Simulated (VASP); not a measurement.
A run of VASP 6.6.1:

File INCAR:

```
SYSTEM = Cs2NaBiF5
PREC = Accurate ; ENCUT = 520
EDIFF = 1E-7 ; ISMEAR = -1
SIGMA = 0.05 ; LREAL = .False.
LASPH = .True. ; NELM = 100
ALGO = Fast ; ISIF = 2
LWAVE = .False. ; LCHARG = .False.
GGA = PE ; NBANDS = 48
```

KPOINTS

```
regular mesh
0
Gamma
  3 3 3
  0 0 0
```

File POSCAR:

```
Cs2NaBiF5
1.0
    0.0000000000      4.6211610000      4.6211610000
    4.6211610000      0.0000000000      4.6211610000
    4.6211610000      4.6211610000      0.0000000000
F Na Bi Cs
5 1 1 2
Direct
    0.7500058968      0.2470281819      0.2486602393
    0.2478365285      0.7489095273      0.2487594568
    0.2456948589      0.7473421722      0.7528273739
    0.7483823870      0.2449662542      0.7526884478
    0.7493050989      0.7492152946      0.2532654673
    0.5140373815      0.5131393388      0.4849172102
    0.0115321669      0.0106066419     -0.0127636756
    0.2518777208      0.2509597696      0.2470832546
    0.7518572714      0.7508508143      0.7467812742
```

Potentials or basis: VASP PAW PBE potentials, release 64 (F, Na_pv, Bi_d, Cs_sv).

Launch:

```console
$ cat potpaw_PBE.64/F/POTCAR potpaw_PBE.64/Na_pv/POTCAR potpaw_PBE.64/Bi_d/POTCAR potpaw_PBE.64/Cs_sv/POTCAR > POTCAR
$ mpirun -np 1 vasp_std > vasp.out
```

Hardware: 1 thread of AMD EPYC 7R43 64-Core Processor (Zen 3) (shared host).

Task: How long does it take, and how much memory?

Result: It took 5.6 min on 1 thread of AMD EPYC 7R43 64-Core Processor (Zen 3), with other jobs on the host, peak memory 0.38 GiB. Counts: scf iterations 19, k points 14.
